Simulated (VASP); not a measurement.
# KNaCl2 (R-3m) in VASP: further runs

The runs below take KNaCl2 through single point, with PBEsol.

Everything below comes from runs of VASP 6.6.1. Logs are shortened: lines on timing, memory, paths and dates and some standing lists are left out, and cuts for length are marked.

## Step 1: The cell of the first run

It takes space group R-3m (No. 166, trigonal). Conventional cell: a = 4.266 Å, b = 4.266 Å, c = 19.783 Å, α = 90.00°, β = 90.00°, γ = 120.00°. Within 3.9 Å of K (site symmetry -3m) lie 6 Cl at 2.97 Å. Within 3.9 Å of Na (site symmetry -3m) lie 6 Cl at 2.96 Å. Within 3.9 Å of Cl (site symmetry 3m) lie 3 Na at 2.96 Å and 3 K at 2.97 Å.

## Step 2: Single point, PBEsol

File INCAR:

```
  ALGO = Normal
  EDIFF = 1E-7
  ENCUT = 520
  GGA = PS
  ISIF = 2
  ISMEAR = -1
  LASPH = T
  LCHARG = F
  LREAL = F
  LWAVE = F
  NBANDS = 23
  NELM = 100
  PREC = Accurate
  SIGMA = 0.35
```

File KPOINTS:

```
k-points
0
Gamma
  6 6 6
```

File POSCAR:

```
KNaCl2
1.0
    2.1332431617      1.2316285137      6.5944234777
   -2.1332431617      1.2316285137      6.5944234777
    0.0000000000     -2.4632570273      6.5944234777
K Na Cl
1 1 2
Direct
    0.5000000000      0.5000000000      0.5000000000
    0.0000000000      0.0000000000      0.0000000000
    0.7493199689      0.7493199689      0.7493199689
    0.2506800311      0.2506800311      0.2506800311
```

Potentials or basis: VASP PAW PBE potentials, release 64 (K_sv, Na_pv, Cl).

Command:

```bash
> cat potpaw_PBE.64/K_sv/POTCAR potpaw_PBE.64/Na_pv/POTCAR potpaw_PBE.64/Cl/POTCAR > POTCAR
> mpirun -np 1 vasp_std > vasp.out
```

OUTCAR:

```text
EDIFF = 1E-7
   ENCUT = 520
   GGA = PS
   ISIF = 2
   ISMEAR = -1
   LASPH = T
   LREAL = F
   NELM = 100
   PREC = Accurate

 ion  position               nearest neighbor table
   1  0.500  0.500  0.500-   4 2.97   4 2.97   3 2.97   3 2.97   4 2.97   3 2.97
   2  0.000  0.000  0.000-
   3  0.749  0.749  0.749-   1 2.97   1 2.97   1 2.97
   4  0.251  0.251  0.251-   1 2.97   1 2.97   1 2.97

  LATTYP: Found a trigonal (rhomboedric) cell.
 ALAT       =     7.0394641974
 COS(alpha) =     0.8163328398

  Lattice vectors:

 A1 = (   2.1332431617,   1.2316285137,   6.5944234777)
 A2 = (  -2.1332431617,   1.2316285137,   6.5944234777)
 A3 = (   0.0000000000,  -2.4632570273,   6.5944234777)

Analysis of symmetry for initial positions (statically):
=====================================================================
 Subroutine PRICEL returns:
 Original cell was already a primitive cell.

 Routine SETGRP: Setting up the symmetry group for a
 trigonal (rhombohedral) supercell.

 Subroutine GETGRP returns: Found 12 space group operations
 (whereof 12 operations were pure point group operations)
 out of a pool of 12 trial point group operations.

The static configuration has the point symmetry D_3d.

Analysis of symmetry for dynamics (positions and initial velocities):
=====================================================================
 Subroutine PRICEL returns:
 Original cell was already a primitive cell.

 Routine SETGRP: Setting up the symmetry group for a
 trigonal (rhombohedral) supercell.

 Subroutine GETGRP returns: Found 12 space group operations
 (whereof 12 operations were pure point group operations)
 out of a pool of 12 trial point group operations.

The dynamic configuration has the point symmetry D_3d.

 Subroutine INISYM returns: Found 12 space group operations
 (whereof 12 operations are pure point group operations),
 and found     1 'primitive' translations

----------------------------------------------------------------------------------------

                                     Primitive cell

  volume of cell :     103.9557

  direct lattice vectors                    reciprocal lattice vectors
     2.133243162  1.231628514  6.594423478     0.234384907  0.135322189  0.050547760
    -2.133243162  1.231628514  6.594423478    -0.234384907  0.135322189  0.050547760
     0.000000000 -2.463257027  6.594423478     0.000000000 -0.270644378  0.050547760

  length of vectors
     7.039464197  7.039464197  7.039464197     0.275324273  0.275324273  0.275324273

  position of ions in fractional coordinates (direct lattice)
     0.500000000  0.500000000  0.500000000
     0.000000000  0.000000000  0.000000000
     0.749319969  0.749319969  0.749319969
     0.250680031  0.250680031  0.250680031

  ion indices of the primitive-cell ions
   primitive index   ion index
                 1           1
                 2           2
                 3           3
                 4           4

----------------------------------------------------------------------------------------

 KPOINTS: k-points

Automatic generation of k-mesh.
 Grid dimensions read from file:
 generate k-points for:    6    6    6

 Generating k-lattice:

  Cartesian coordinates                     Fractional coordinates (reciprocal lattice)
     0.039064151  0.022553698  0.008424627     0.166666667  0.000000000  0.000000000
    -0.039064151  0.022553698  0.008424627     0.000000000  0.166666667  0.000000000
     0.000000000 -0.045107396  0.008424627    -0.000000000 -0.000000000  0.166666667

  Length of vectors
     0.045887379  0.045887379  0.045887379

  Shift w.r.t. Gamma in fractional coordinates (k-lattice)
     0.000000000  0.000000000  0.000000000

 Subroutine IBZKPT returns following result:
 ===========================================

 Found     32 irreducible k-points:

 Following reciprocal coordinates:
            Coordinates               Weight
  0.000000  0.000000  0.000000      1.000000
  0.166667  0.000000 -0.000000      6.000000
  0.333333  0.000000  0.000000      6.000000
  0.500000 -0.000000  0.000000      3.000000
  0.166667  0.166667 -0.000000      6.000000
  0.333333  0.166667  0.000000     12.000000
[... 16 lines left out ...]
  0.500000  0.500000  0.166667      6.000000
 -0.333333  0.500000  0.166667     12.000000
 [... further k-points ...]
   k-points           NKPTS =     32   k-points in BZ     NKDIM =     32   number of bands    NBANDS=     23
   number of dos      NEDOS =    301   number of ions     NIONS =      4
   total plane-waves  NPLWV = 157464
   dimension x,y,z NGX =    54 NGY =   54 NGZ =   54
   dimension x,y,z NGXF=   108 NGYF=  108 NGZF=  108
   ions per type =               1   1   2
   NGX,Y,Z   is equivalent  to a cutoff of  12.75, 12.75, 12.75 a.u.
   NGXF,Y,Z  is equivalent  to a cutoff of  25.51, 25.51, 25.51 a.u.
 SYSTEM =  unknown system
   PREC   = accura    normal or accurate (medium, high low for compatibility)
   ISTART =      0    job   : 0-new  1-cont  2-samecut
   ICHARG =      2    charge: 1-file 2-atom 10-const
   ISPIN  =      1    spin polarized calculation?
   LNONCOLLINEAR =      F non collinear calculations
   LSORBIT =      F    spin-orbit coupling
   LASPH  =      T    aspherical Exc in radial PAW
   ENCUT  =  520.0 eV  38.22 Ry    6.18 a.u.  13.09 13.09 13.09*2*pi/ulx,y,z
   NELM   =    100;   NELMIN=  2; NELMDL= -5     # of ELM steps
   EDIFF  = 0.1E-06   stopping-criterion for ELM
   LREAL  =      F    real-space projection
   EDIFFG = 0.1E-05   stopping-criterion for IOM
   NSW    =      0    number of steps for IOM
   IBRION =     -1    ionic relax: 0-MD 1-quasi-New 2-CG
   NFREE  =      0    steps in history (QN), initial steepest desc. (CG)
   ISIF   =      2    stress and relaxation
   ISYM   =      2    0-nonsym 1-usesym 2-fastsym
   POTIM  = 0.5000    time-step for ionic-motion
   TEBEG  =    0.0;   TEEND  =   0.0 temperature during run
   PSTRESS=    0.0 pullay stress
   NELECT =      30.0000    total number of electrons
   NUPDOWN=      -1.0000    fix difference up-down
   EMIN   =  10.00;   EMAX   =-10.00  energy-range for DOS
   EFERMI =   0.00;   METHOD = LEGACY
   ISMEAR =    -1;   SIGMA  =   0.35  broadening in eV -4-tet -1-fermi 0-gaus
   EFERMI_NEDOS =   21; number of points for ismear=-14 and -15
   IALGO  =     38    algorithm
   IMIX   =      4    mixing-type and parameters
     AMIX     =   0.40;   BMIX     =  1.00
     AMIX_MAG =   1.60;   BMIX_MAG =  1.00
  volume/ion in A,a.u.               =      25.99       175.38
  Fermi-wavevector in a.u.,A,eV,Ry     =   1.081847  2.044394 15.924163  1.170393
  Thomas-Fermi vector in A             =   2.217874
   LORBIT       =      0    0 simple, 1 ext, 2 COOP (PROOUT), +10 PAW based schemes
   GGA     = PS    functional components
   LHFCALC =     F    Hartree Fock is set to
   AEXX    =    0.0000 exact exchange contribution
   IVDW    =     0    specifies the selected vdW correction
   LEPSILON=     F    determine dielectric tensor
   LRPA    =     F    only Hartree local field effects (RPA)
 non-spin polarized calculation
  energy-cutoff  :      520.00
  volume of cell :      103.96
 maximum number of plane-waves:      2824
 NGX is ok and might be reduce to    54
   NGX = 27   NGY = 27   NGZ = 27

 number of electron      30.0000003 magnetization

 Free energy of the ion-electron system (eV)
  ---------------------------------------------------
  ext. energy  EPLUGINS =         0.00000000
  ---------------------------------------------------
  free energy    TOTEN  =       -13.84985535 eV

  energy without entropy =      -13.84753566  energy(sigma->0) =      -13.84869551

 E-fermi :   1.8865     XC(G=0):  -8.1197

 val. band max:       -1.2212413367   @ k =   0.0000   0.0000   0.0000
 cond. band min:       3.6539904215   @ k =   0.0000   0.0000   0.0000
 fundamental gap:      4.8752317582
 Fermi energy:         1.8865398425

 k-point     1 :       0.0000    0.0000    0.0000
  band No.  band energies     occupation
      1     -27.9461      2.00000
      2     -22.3224      2.00000
      3     -22.3012      2.00000
      4     -22.3012      2.00000
      5     -13.6638      2.00000
      6     -13.6585      2.00000
[... 15 lines left out ...]
     22       8.9948      0.00000
     23       9.4038      0.00000

 k-point     2 :       0.1667    0.0000   -0.0000
  band No.  band energies     occupation
      1     -27.9424      2.00000
      2     -22.3218      2.00000
      3     -22.3035      2.00000
      4     -22.3017      2.00000
      5     -13.6701      2.00000
      6     -13.6189      2.00000
[... 15 lines left out ...]
     22       9.0954      0.00000
     23       9.4084      0.00000

 k-point     3 :       0.3333    0.0000    0.0000
  band No.  band energies     occupation
      1     -27.9350      2.00000
      2     -22.3206      2.00000
      3     -22.3080      2.00000
      4     -22.3026      2.00000
      5     -13.6865      2.00000
      6     -13.5295      2.00000
[... 15 lines left out ...]
     22       9.5092      0.00000
     23       9.6396      0.00000

 k-point     4 :       0.5000   -0.0000    0.0000
  band No.  band energies     occupation
      1     -27.9312      2.00000
      2     -22.3200      2.00000
      3     -22.3102      2.00000
      4     -22.3031      2.00000
      5     -13.6994      2.00000
      6     -13.4750      2.00000
[... 15 lines left out ...]
     22       9.2949      0.00000
     23       9.8450      0.00000

 k-point     5 :       0.1667    0.1667   -0.0000
  band No.  band energies     occupation
      1     -27.9424      2.00000
      2     -22.3218      2.00000
      3     -22.3035      2.00000
      4     -22.3017      2.00000
      5     -13.6908      2.00000
      6     -13.5972      2.00000
[... 434 lines left out ...]
 k-point    22 :      -0.1667    0.3333    0.1667
  band No.  band energies     occupation
      1     -27.9312      2.00000
      2     -22.3200      2.00000
      3     -22.3091      2.00000
      4     -22.3043      2.00000
      5     -13.6803      2.00000
      6     -13.4979      2.00000
[... 15 lines left out ...]
     22       9.8037      0.00000
     23      10.0998      0.00000

 k-point    23 :       0.5000    0.5000    0.1667
  band No.  band energies     occupation
      1     -27.9350      2.00000
      2     -22.3206      2.00000
      3     -22.3080      2.00000
      4     -22.3026      2.00000
      5     -13.6937      2.00000
      6     -13.5235      2.00000
[... 15 lines left out ...]
     22       9.3461      0.00000
     23       9.6607      0.00000

 k-point    24 :      -0.3333    0.5000    0.1667
  band No.  band energies     occupation
      1     -27.9312      2.00000
      2     -22.3200      2.00000
      3     -22.3091      2.00000
      4     -22.3043      2.00000
      5     -13.6651      2.00000
      6     -13.5167      2.00000
[... 15 lines left out ...]
     22       9.5979      0.00000
     23      10.3202      0.00000

 [... further k-points ...]

------------------------ aborting loop because EDIFF is reached ----------------------------------------

  FORCE on cell =-STRESS in cart. coord.  units (eV):
  Direction    XX          YY          ZZ          XY          YZ          ZX
  --------------------------------------------------------------------------------------
  -------------------------------------------------------------------------------------
  Total        0.2004594      0.2004594      0.6911490     -0.0000000      0.0000000      0.0000000
  in kB        3.0895039      3.0895039     10.6520723     -0.0000000      0.0000000      0.0000000
  external PRESSURE =       5.6103600 kB  Pullay stress =       0.0000000 kB

 VOLUME and BASIS-vectors are now :
 -----------------------------------------------------------------------------
  energy-cutoff  :      520.00
  volume of cell :      103.96
      direct lattice vectors                 reciprocal lattice vectors
     2.133243162  1.231628514  6.594423478     0.234384907  0.135322189  0.050547760
    -2.133243162  1.231628514  6.594423478    -0.234384907  0.135322189  0.050547760
     0.000000000 -2.463257027  6.594423478     0.000000000 -0.270644378  0.050547760

 POSITION                                       TOTAL-FORCE (eV/Angst)
 -----------------------------------------------------------------------------------
      0.00000      0.00000      9.89164         0.000000      0.000000      0.000000
      0.00000      0.00000      0.00000        -0.000000      0.000000      0.000000
      0.00000      0.00000     14.82400        -0.000000     -0.000000     -0.546749
      0.00000      0.00000      4.95927        -0.000000      0.000000      0.546749
 -----------------------------------------------------------------------------------
    total drift:                               -0.000000     -0.000000      0.000000

  FREE ENERGIE OF THE ION-ELECTRON SYSTEM (eV)
  ---------------------------------------------------
  free  energy   TOTEN  =       -13.8498553549 eV

  energy  without entropy=      -13.8475356640  energy(sigma->0) =      -13.84869551
```

It took 3.2 min on 1 thread of Intel Xeon Platinum 8488C (Sapphire Rapids), shared host; peak memory 0.39 GiB.

What came out:

```
Free energy            : -13.8499 eV
Pressure               : 0.6 GPa
Largest force          : 0.547 eV/Å
Band gap on the k mesh : 4.88 eV
```

Forces on the atoms (eV/Å):
```
K    0.000  0.000  0.000
Na   0.000  0.000  0.000
Cl   0.000  0.000 -0.547
Cl   0.000  0.000  0.547
```

Caveat: so wide a smearing shifts energies and pressures; the PAW data sets were made with another functional, which shifts forces and pressure a little. A k mesh can miss the band edges.

## Step 3: Single point, PBEsol

File INCAR:

```
PREC = Accurate ; ENCUT = 520
EDIFF = 1E-6 ; ISMEAR = -1
SIGMA = 0.35 ; LREAL = F
LASPH = T ; NELM = 100
ALGO = Normal ; ISIF = 2
LWAVE = F ; LCHARG = T
GGA = PS ; LELF = T
LVHAR = T ; NBANDS = 23
```

File KPOINTS:

```
Automatic mesh
0
Gamma
  6 6 6
```

File POSCAR:

```
KNaCl2
1.0
    1.9995459102      1.1544383695      7.5057621347
   -1.9995459102      1.1544383695      7.5057621347
    0.0000000000     -2.3088767390      7.5057621347
K Na Cl
1 1 2
Direct
    0.5000000000      0.5000000000      0.5000000000
    0.0000000000      0.0000000000      0.0000000000
    0.7533412978      0.7533412978      0.7533412978
    0.2466587022      0.2466587022      0.2466587022
```

Potentials or basis: VASP PAW PBE potentials, release 64 (K_sv, Na_pv, Cl).

Command:

```bash
> cat potpaw_PBE.64/K_sv/POTCAR potpaw_PBE.64/Na_pv/POTCAR potpaw_PBE.64/Cl/POTCAR > POTCAR
> mpirun -np 1 vasp_std > vasp.out
```

It took 2.6 min on 1 thread of Intel Xeon Platinum 8488C (Sapphire Rapids), shared host; peak memory 0.49 GiB.

It converged, with:

* Free energy: -13.6405 eV
* Pressure: 1.0 GPa
* Largest force: 0.937 eV/Å
* Band gap on the k mesh: 4.58 eV

Forces in eV/Å, atoms in the order of the input:
```
K    0.000  0.000  0.000
Na   0.000  0.000  0.000
Cl   0.000  0.000 -0.937
Cl   0.000  0.000  0.937
```

Stress tensor (GPa, compression positive):
```
 2.05  0.00  0.00
 0.00  2.05  0.00
 0.00  0.00 -1.09
```

Levels at points of the mesh, in eV from the valence-band top:
```csv
k point,band 13,band 14,band 15,band 16,band 17,band 18
"(0.00, 0.00, 0.00)",-0.27,0.00,0.00,4.58,7.33,8.10
"(0.50, 0.00, 0.00)",-0.64,-0.50,-0.27,6.84,7.60,7.78
"(0.50, 0.50, 0.00)",-0.68,-0.44,-0.33,6.54,6.92,7.44
"(0.50, 0.50, 0.50)",-0.23,-0.05,-0.05,5.54,6.45,7.91
```

Caveat: so wide a smearing shifts energies and pressures; the PAW data sets were made with another functional, which shifts forces and pressure a little. A k mesh can miss the band edges.
